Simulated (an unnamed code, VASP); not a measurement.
# BaF2 (Frankdicksonite): VASP beside the unnamed code, part 2 of 2

One calculation is typed for both programs; each brings its own data sets. How far apart do they land? The cell is taken from a series of runs on this material, whose earlier steps may have relaxed, scaled, displaced or heated it; both programs get it as it stands.

VASP 6.6.1 and the unnamed code.

So far: Starting point; VASP: zone-centre phonons, PBE.

## (2) VASP: zone-centre phonons, PBE (continued)

Level of this step: PBE; plane waves and PAW (Ba_sv, F) (VASP).

Numbers of over 12 decimals in the logs are rounded to 6 here.

From OUTCAR (step 2):

```text
ion  position               nearest neighbor table
   1  0.000  0.000  0.000-   3 2.70   3 2.70   3 2.70   2 2.70   3 2.70   2 2.70   2 2.70   2 2.70

  LATTYP: Found a face centered cubic cell.
 ALAT       =     6.2463855086

 Subroutine GETGRP returns: Found 48 space group operations
 (whereof 48 operations were pure point group operations)

The static configuration has the point symmetry O_h .

 Found     16 irreducible k-points:

   k-points           NKPTS =     16   k-points in BZ     NKDIM =     16   number of bands    NBANDS=     18

   dimension x,y,z NGX =    36 NGY =   36 NGZ =   36
   dimension x,y,z NGXF=    72 NGYF=   72 NGZF=   72

   ENCUT  =  600.0 eV  44.10 Ry    6.64 a.u.   8.82  8.82  8.82*2*pi/ulx,y,z

   NELECT =      24.0000    total number of electrons

 k-points in reciprocal lattice and weights: Automatic mesh
   0.00000000  0.00000000  0.00000000       0.005
   0.16666667  0.00000000  0.00000000       0.037
   0.33333333  0.00000000  0.00000000       0.037
   0.50000000  0.00000000  0.00000000       0.019
   0.16666667  0.16666667  0.00000000       0.028
   0.33333333  0.16666667  0.00000000       0.111
   0.50000000  0.16666667  0.00000000       0.111
  -0.33333333  0.16666667  0.00000000       0.111
  -0.16666667  0.16666667  0.00000000       0.056
[...]
-0.33333333  0.33333333  0.16666667       0.111
  -0.33333333  0.50000000  0.16666667       0.056

 average (electrostatic) potential at core
       1 -37.2163       2 -77.6122       3 -77.6122

  Total        0.3443205      0.3443205      0.3443205      0.0000000      0.0000000      0.0000000
  in kB        9.0541385      9.0541385      9.0541385      0.0000000      0.0000000      0.0000000
  external PRESSURE =       9.0541385 kB  Pullay stress =       0.0000000 kB

  energy-cutoff  :      600.00
  volume of cell :       60.93
      direct lattice vectors                 reciprocal lattice vectors
     0.000000000  3.123192754  3.123192754    -0.160092585  0.160092585  0.160092585
     3.123192754  0.000000000  3.123192754     0.160092585 -0.160092585  0.160092585
     3.123192754  3.123192754  0.000000000     0.160092585  0.160092585 -0.160092585

 POSITION                                       TOTAL-FORCE (eV/Angst)
 -----------------------------------------------------------------------------------
      0.00000      0.00000      0.00000         0.000000     -0.000000      0.000000
      1.56160      1.56160      1.56160        -0.000000     -0.000000     -0.000000
      4.68479      4.68479      4.68479         0.000000      0.000000      0.000000
 -----------------------------------------------------------------------------------
    total drift:                                0.000000      0.000000      0.000000

 MACROSCOPIC STATIC DIELECTRIC TENSOR (including local field effects in DFT)
 ------------------------------------------------------
           2.331995    -0.000000     0.000000
           0.000000     2.331995    -0.000000
           0.000000     0.000000     2.331995
 ------------------------------------------------------

 PIEZOELECTRIC TENSOR (including local field effects)  for field in x, y, z        (C/m^2)
          XX          YY          ZZ          XY          YZ          ZX
  --------------------------------------------------------------------------------
  x     0.00000     0.00000     0.00000     0.00000     0.00000     0.00000
  y     0.00000     0.00000     0.00000     0.00000     0.00000     0.00000
  z     0.00000     0.00000     0.00000     0.00000     0.00000     0.00000

 BORN EFFECTIVE CHARGES (including local field effects) (in |e|, cummulative output)
 ---------------------------------------------------------------------------------
 ion    1
    1     2.56634     0.00000     0.00000
    2     0.00000     2.56634     0.00000
    3     0.00000     0.00000     2.56634
 ion    2
    1    -1.28317     0.00000     0.00000
    2     0.00000    -1.28317     0.00000
    3     0.00000     0.00000    -1.28317
 ion    3
    1    -1.28317     0.00000     0.00000
    2     0.00000    -1.28317     0.00000
    3     0.00000     0.00000    -1.28317

 Eigenvectors and eigenvalues of the dynamical matrix
 ----------------------------------------------------

   1 f  =    7.313905 THz    45.954621 2PiTHz  243.965612 cm-1    30.247867 meV
             X         Y         Z           dx          dy          dz
      0.000000  0.000000  0.000000    -0.000000   -0.000000   -0.000000
      1.561596  1.561596  1.561596    -0.161919    0.688318   -0.000000
      4.684789  4.684789  4.684789     0.161919   -0.688318    0.000000

   2 f  =    7.313905 THz    45.954621 2PiTHz  243.965612 cm-1    30.247867 meV
             X         Y         Z           dx          dy          dz
      0.000000  0.000000  0.000000     0.000000   -0.000000    0.000000
      1.561596  1.561596  1.561596     0.000000   -0.000000   -0.707107
      4.684789  4.684789  4.684789    -0.000000    0.000000    0.707107

   3 f  =    7.313905 THz    45.954621 2PiTHz  243.965612 cm-1    30.247867 meV
             X         Y         Z           dx          dy          dz
      0.000000  0.000000  0.000000    -0.000000    0.000000   -0.000000
      1.561596  1.561596  1.561596    -0.688318   -0.161919    0.000000
      4.684789  4.684789  4.684789     0.688318    0.161919   -0.000000

   4 f  =    5.372003 THz    33.753291 2PiTHz  179.190735 cm-1    22.216810 meV
             X         Y         Z           dx          dy          dz
      0.000000  0.000000  0.000000     0.394026    0.242976    0.021396
      1.561596  1.561596  1.561596    -0.532777   -0.328537   -0.028930
      4.684789  4.684789  4.684789    -0.532777   -0.328537   -0.028930

   5 f  =    5.372003 THz    33.753291 2PiTHz  179.190735 cm-1    22.216810 meV
             X         Y         Z           dx          dy          dz
      0.000000  0.000000  0.000000    -0.170203    0.303006   -0.306544
      1.561596  1.561596  1.561596     0.230138   -0.409706    0.414489
      4.684789  4.684789  4.684789     0.230138   -0.409706    0.414489

   6 f  =    5.372003 THz    33.753291 2PiTHz  179.190735 cm-1    22.216810 meV
             X         Y         Z           dx          dy          dz
      0.000000  0.000000  0.000000     0.174717   -0.252786   -0.346878
      1.561596  1.561596  1.561596    -0.236241    0.341802    0.469027
      4.684789  4.684789  4.684789    -0.236241    0.341802    0.469027

   7 f/i=    0.012857 THz     0.080782 2PiTHz    0.428859 cm-1     0.053172 meV
             X         Y         Z           dx          dy          dz
      0.000000  0.000000  0.000000    -0.394053   -0.778636    0.153938
      1.561596  1.561596  1.561596    -0.145715   -0.287928    0.056924
      4.684789  4.684789  4.684789    -0.145715   -0.287928    0.056924

   8 f/i=    0.012857 THz     0.080782 2PiTHz    0.428859 cm-1     0.053172 meV
             X         Y         Z           dx          dy          dz
      0.000000  0.000000  0.000000    -0.086751   -0.128584   -0.872462
      1.561596  1.561596  1.561596    -0.032079   -0.047549   -0.322623
      4.684789  4.684789  4.684789    -0.032079   -0.047549   -0.322623

   9 f/i=    0.012857 THz     0.080782 2PiTHz    0.428859 cm-1     0.053172 meV
             X         Y         Z           dx          dy          dz
      0.000000  0.000000  0.000000     0.788952   -0.403039   -0.019047
      1.561596  1.561596  1.561596     0.291743   -0.149038   -0.007043
      4.684789  4.684789  4.684789     0.291743   -0.149038   -0.007043

 MACROSCOPIC STATIC DIELECTRIC TENSOR IONIC CONTRIBUTION
 ------------------------------------------------------
           5.595161    -0.000000    -0.000000
          -0.000000     5.595161    -0.000000
          -0.000000    -0.000000     5.595161
 ------------------------------------------------------

 ELASTIC MODULI CONTR FROM IONIC RELAXATION (kBar)
 Direction    XX          YY          ZZ          XY          YZ          ZX
 --------------------------------------------------------------------------------
 XX          -0.0000     -0.0000     -0.0000      0.0000      0.0000      0.0000
 YY          -0.0000     -0.0000     -0.0000      0.0000     -0.0000      0.0000
 ZZ          -0.0000     -0.0000     -0.0000      0.0000     -0.0000      0.0000
 XY           0.0000      0.0000      0.0000    -94.9256     -0.0000     -0.0000
 YZ          -0.0000     -0.0000     -0.0000     -0.0000    -94.9256      0.0000
 ZX           0.0000      0.0000      0.0000     -0.0000     -0.0000    -94.9256
 --------------------------------------------------------------------------------

 PIEZOELECTRIC TENSOR IONIC CONTR  for field in x, y, z        (C/m^2)
          XX          YY          ZZ          XY          YZ          ZX
  --------------------------------------------------------------------------------
  x     0.00000    -0.00000    -0.00000    -0.00000    -0.00000    -0.00000
  y    -0.00000    -0.00000    -0.00000    -0.00000    -0.00000     0.00000
  z    -0.00000     0.00000    -0.00000     0.00000     0.00000     0.00000
```

Harder data sets than Ba_sv exist (the GW ones), and pressures, volumes and forces can shift noticeably with them.

## (3) the unnamed code: zone-centre phonons, PBE

The unnamed code runs on its default PAW (the set named soft_2) files.

The same cell, functional and mesh now go to the unnamed code.

input.yaml reads:

```yaml
crystal:
  lattice:
    - [0.0, 3.1231927543, 3.1231927543]
    - [3.1231927543, 0.0, 3.1231927543]
    - [3.1231927543, 3.1231927543, 0.0]
  atoms:
    - { symbol: Ba, position: [0.0, 0.0, 0.0] }
    - { symbol: F, position: [0.25, 0.25, 0.25] }
    - { symbol: F, position: [0.75, 0.75, 0.75] }
kpoints:
  mp_grid: { grid: [6, 6, 6] }
hamiltonian:
  xc: pbe
scf:
  occupations: { method: fixed }
output:
  eigenvalues: true
phonons:
  method: dfpt
  dielectric: true
  rigid_motions: translations
basis:
  ecutwfc: 340
```

Launch:

```
$ dft run input.yaml --threads 4 --pin off --max-ram 7168MiB --backend cpu --events-out ev --progress --plain --runs-dir out
```

The log of the run:

```text
Warning: basis.ecutwfc = 340 eV is below the records' recommended 420 eV, and the density's cutoff is lower with it unless basis.ecutrho_ratio is high enough to keep the records' density cutoff: compare with a run at a higher cutoff
Engine: dft, aarch64-unknown-linux-gnu
Pseudopotentials: kind: paw
Pseudopotential: Ba, paw, valence charge 10, recommended cutoff 420 eV (normal), Ba.paw
Pseudopotential: F, paw, valence charge 7, recommended cutoff 420 eV (normal), F.paw
Functional definition: PBE
  parameter kappa = 0.804
  parameter beta = 0.066725
  exchange = pbe_x(kappa = kappa, mu = beta*pi^2/3)
  correlation = pbe_c(beta = beta)
Crystal: 3 atoms, lattice volume = 60.929 Å³
Basis set: ecut = 340 eV, 893 PW (Γ), exchange–correlation on 54×54×54 points (8 copies of the dense FFT grid, shifted against one another)
Bands: 16, of which v1, the nominal top of the filled ones, is band 12 counted from 1 (11 counted from 0)
Symmetry: 48 space group operations
k-points: 46 of 216 (irreducible under 4 space group operations, time reversal used)
Non-local potential: Ba, projectors of the file, l = 0: 3, l = 1: 2, l = 2: 2, l = 3: 2
Non-local potential: F, projectors of the file, l = 0: 2, l = 1: 2, l = 2: 1
PAW form: soft (Blöchl's): semilocal exchange-correlation on the pseudo side does not see the compensation charge
PAW one-centre angular grid: Ba, 194 points (default); XC on 64 Gauss nodes
PAW one-centre angular grid: F, 110 points (default); XC on 64 Gauss nodes
Initial density: superposition of atomic densities (neutral atoms: chi_scale 0, normalization atom), corrected by the library's trained network
Initial wavefunctions: pseudopotential atomic-orbital guess
Functional: x = pbe(κ = 0.804, μ = 0.219515), c = pbe(β = 0.066725)
SCF iter   1: F=—  HF=-7572.073245 eV  |F-HF|=—  |Δ(HF+E_count)|=         —  Δρ=8.27e-3  dr2=7.35e-3  ethr=1.77e-3  ⟨swp⟩=4.7  Hψ=3731  notcnv=0  defer=54
preconditioner: auto → none  [insulator: Δε(μ)=6.711 eV  Ē_g=16.629 eV  n_scr=14 (ndim 8)  ℏωp=23.3 eV  f_vac=0.132  ε∞_Penn≈3.0]
SCF iter   2: F=—  HF=-7572.073086 eV  |F-HF|=—  |Δ(HF+E_count)|=   1.59e-4  Δρ=3.07e-3  dr2=1.95e-3  ethr=3.06e-5  ⟨swp⟩=2.2  Hψ=1717  notcnv=0  defer=85
SCF iter   3: F=—  HF=-7572.073593 eV  |F-HF|=—  |Δ(HF+E_count)|=   5.07e-4  Δρ=1.80e-3  dr2=3.95e-4  ethr=8.14e-6  ⟨swp⟩=2.1  Hψ=1114  notcnv=0  defer=85
SCF iter   4: F=—  HF=-7572.073741 eV  |F-HF|=—  |Δ(HF+E_count)|=   1.48e-4  Δρ=2.90e-4  dr2=2.41e-5  ethr=1.65e-6  ⟨swp⟩=2.0  Hψ=1341  notcnv=0  defer=85
SCF iter   5: F=—  HF=-7572.073742 eV  |F-HF|=—  |Δ(HF+E_count)|=   9.35e-7  Δρ=3.82e-5  dr2=9.10e-7  ethr=1.00e-7  ⟨swp⟩=2.0  Hψ=1029  notcnv=0  defer=31
SCF iter   6: F=—  HF=-7572.073743 eV  |F-HF|=—  |Δ(HF+E_count)|=   2.01e-7  Δρ=7.56e-6  dr2=3.97e-8  ethr=3.79e-9  ⟨swp⟩=2.5  Hψ=1181  notcnv=0  defer=13
SCF iter   7: F=—  HF=-7572.073743 eV  |F-HF|=—  |Δ(HF+E_count)|=   4.08e-9  Δρ=1.38e-6  dr2=9.24e-10  ethr=1.65e-10  ⟨swp⟩=2.0  Hψ=1017  notcnv=0  defer=13
SCF iter   8: F=-7572.073743 eV  HF=-7572.073743 eV  |F-HF|=3.64e-12  |Δ(HF+E_count)|=  1.99e-10  Δρ=9.26e-8  dr2=3.76e-12  ethr=1.00e-12  ⟨swp⟩=8.7  Hψ=5096  notcnv=0
SCF 1 converged in 8 iterations: F = -7572.073743 eV  dr2 = 3.76e-12
  greatest PAW one-centre occupation: 0.955 electrons in one spin orbital (limit 2), on the Ba atom at site 0 (counted from 0), in its partial waves of l = 0
NSCF: frozen V_eff on 2 k-points
DFPT response loops at Γ: preconditioner auto → none (the input reference at scf.mixing.eps_inf says where Resta's filter doesn't serve); β = 0.50; Broyden in place of MSR1
SCF converged after 8 iterations
Free energy (F): -7572.073743 eV
Harris-Foulkes:  -7572.073743 eV  (|F-HF|=3.64e-12)
Internal energy: -7572.073743 eV  (E = F + TS)
E sigma→0 (E₀):  -7572.073743 eV
Fermi energy:    2.899610 eV
--- Per-component energies (eV) ---
  E_band       = -106.980190
  E_kinetic    = 587.641790
  E_local      = -1565.666133  (includes V_loc(G=0)·N_el)
  E_nonlocal   = 199.488992
  E_hartree    = 591.182243
  E_xc         = -331.056556
  E_vxc        = -344.412459  (∫ρ·V_xc dr)
  E_paw        = -5625.397557  (= ΣΔE_a)
  E_vpaw       = -166.408928  (= ΣTr[D̂ρ^β])
  E_aug_tail   = 0.011985  (compensation charges beyond the density's cutoff)
  E_ewald      = -1428.278506
  E_smearing   = -0.000000  (= −TS)
  E_closure    = 0.000000  (closes the sum)
  Σ components = -7572.073743   (vs F -7572.073743, Δ=0.00e0)
--- Band table (eV; the first three rows and the last of 46) ---
  k-point 0: bands = [... 8 lower, 1.5111, 2.8165, 2.8165, 2.8165, 9.6454, 12.1116, 12.1116, 14.2010]
  k-point 1: bands = [... 8 lower, 1.7623, 2.6616, 2.7911, 2.7911, 10.2293, 12.0825, 12.0825, 13.8679]
  k-point 2: bands = [... 8 lower, 2.2900, 2.4096, 2.7508, 2.7508, 11.3035, 12.0723, 12.0723, 13.1551]
  k-point 45: bands = [... 8 lower, 2.3032, 2.6170, 2.6856, 2.8014, 10.6441, 12.4714, 12.5884, 12.9365]
--- Phonons (Γ-DFPT): 2 representative perturbations + reference, on 46 of 216 k-points (Σ response iterations 7) ---
  k mesh reduced under 4 symmetry operations, with k and −k counted as one. Each operation leaves every solved perturbation unchanged. A smaller set is not considered because the run solves the response to a homogeneous field
  ASR residual: 9.432e-5 → 0.000e0 eV/Å²; symmetrization residual: 5.886e-7 eV/Å²
  ASR residual per site (eV/Å²): 9.43e-5 1.02e-5 1.02e-5
  Γ frequencies (cm⁻¹): 0.00 0.00 0.00 160.08 160.08 160.08 229.30 229.30 229.30
  ε∞ (high-frequency dielectric tensor):
        2.337597    -0.000000    -0.000000
        0.000000     2.337597     0.000000
       -0.000000     0.000000     2.337597
  ε⁰ (static dielectric tensor: ions relaxed, cell fixed):
        9.442497     0.000000    -0.000000
        0.000000     9.442497    -0.000000
       -0.000000    -0.000000     9.442497
  ε⁰ − ε∞ (ionic part):
        7.104899     0.000000    -0.000000
        0.000000     7.104899    -0.000000
       -0.000000    -0.000000     7.104899
  softest optical mode at Γ: 160.08 cm⁻¹; the repairs (sum rule, projections) moved no ω² at Γ by more than (0.51 cm⁻¹)²
  Born effective charges Z* (e; rows j = field, columns β = displacement):
    site 0:
         2.59025   -0.00000    0.00000
         0.00000    2.59025    0.00000
         0.00000   -0.00000    2.59025
    site 1:
        -1.29513   -0.00000    0.00000
        -0.00000   -1.29513   -0.00000
         0.00000    0.00000   -1.29513
    site 2:
        -1.29513    0.00000   -0.00000
        -0.00000   -1.29513   -0.00000
         0.00000    0.00000   -1.29513
  Z* charge neutrality: 4.925e-6 e pre-enforcement
  k-mesh period / interband length: 26.5 Å / 0.92 Å = 28.83 at k = (0.0000, 0.0000, 0.0000), direct gap 6.829 eV — 14 or more, which is no proof of convergence
  optical modes at Γ without the LO–TO term, one row a degenerate level:
      ω (cm⁻¹)  modes    IR ((D/Å)²/amu)
        160.08      3            15.6029
        229.30      3             0.0000
  optical modes at Γ + LO–TO along q̂ = [1.0000, 0.0000, 0.0000]:
      ω (cm⁻¹)  modes    IR ((D/Å)²/amu)
        160.08      2            10.4020
        229.30      3             0.0000
        321.73      1             5.2010
  optical modes at Γ + LO–TO along q̂ = [0.0000, 1.0000, 0.0000]:
      ω (cm⁻¹)  modes    IR ((D/Å)²/amu)
        160.08      2            10.4020
        229.30      3             0.0000
        321.73      1             5.2010
  optical modes at Γ + LO–TO along q̂ = [0.0000, 0.0000, 1.0000]:
      ω (cm⁻¹)  modes    IR ((D/Å)²/amu)
        160.08      2            10.4020
        229.30      3             0.0000
        321.73      1             5.2010
```

Wall time 5.3 s (4 threads of Arm Neoverse V1, shared host); peak memory 0.44 GiB.

Reading the cycles: dr2 is the Hartree energy of the density residual (eV), the measure of convergence; HF is the Harris–Foulkes estimate of the energy, which meets the free energy F at convergence.

## (4) Comparison

Known differences besides the potentials themselves: fixed occupations in the unnamed code, narrow Gaussian smearing in VASP; the cutoff is 340 eV in the unnamed code and 600 eV in VASP; the unnamed code's log warns that its cutoff lies below the recommended one. Total energies have different zeros and are not compared.

Compared:

```tsv
quantity	unnamed code	VASP	difference
ε∞ xx	2.34	2.33	+0.24 %
ε∞ yy	2.34	2.33	+0.24 %
ε∞ zz	2.34	2.33	+0.24 %
Born charge of Ba1 (mean of the diagonal) (e)	2.59	2.57	+0.02
Born charge of F2 (mean of the diagonal) (e)	-1.30	-1.28	-0.01
optical mode 1 to 3 (cm⁻¹)	160.1	179.2	-10.67 %
optical mode 4 to 6 (cm⁻¹)	229.3	244.0	-6.01 %
```

Modes are paired by rising frequency, not by their patterns, so a pair may set unlike modes beside each other; they are those without the splitting of longitudinal modes.

## (5) Summary of results

```
r.m.s. difference of the optical zone-centre modes, each program's sorted by frequency (zone-centre phonons, PBE) : 17 cm⁻¹
difference in optical mode 1 to 3 (zone-centre phonons, PBE)                                                      : -10.7 %
```

**Reading.** The r.m.s. difference of the optical zone-centre modes, each program's sorted by frequency is 17 cm⁻¹ (zone-centre phonons, PBE). Among the rows given in per cent, the largest difference of the zone-centre phonons, PBE pair is in optical mode 1 to 3, -10.7 %. What causes the difference of the zone-centre phonons, PBE pair stays open here; the unnamed code's own log doubts the convergence of this run. 1 further pair of this series is not shown here. How closely two codes agree says nothing of how well the functional describes the real material.

[Lines on the potential files, build, host, timing and source positions are cut from VASP's logs without a mark.]

[Logs are printed without paths, hosts, clocks, repeated set-up lines and the standing remarks that a program may print on its own settings, such as how far it seeks lower states.]

[Hosts, paths, dates, database ids (printed as entryN), source tags and the programs' standing remarks are cut or masked in the printed files.]

[VASP runs that did not converge can be left out without a line of their own.]
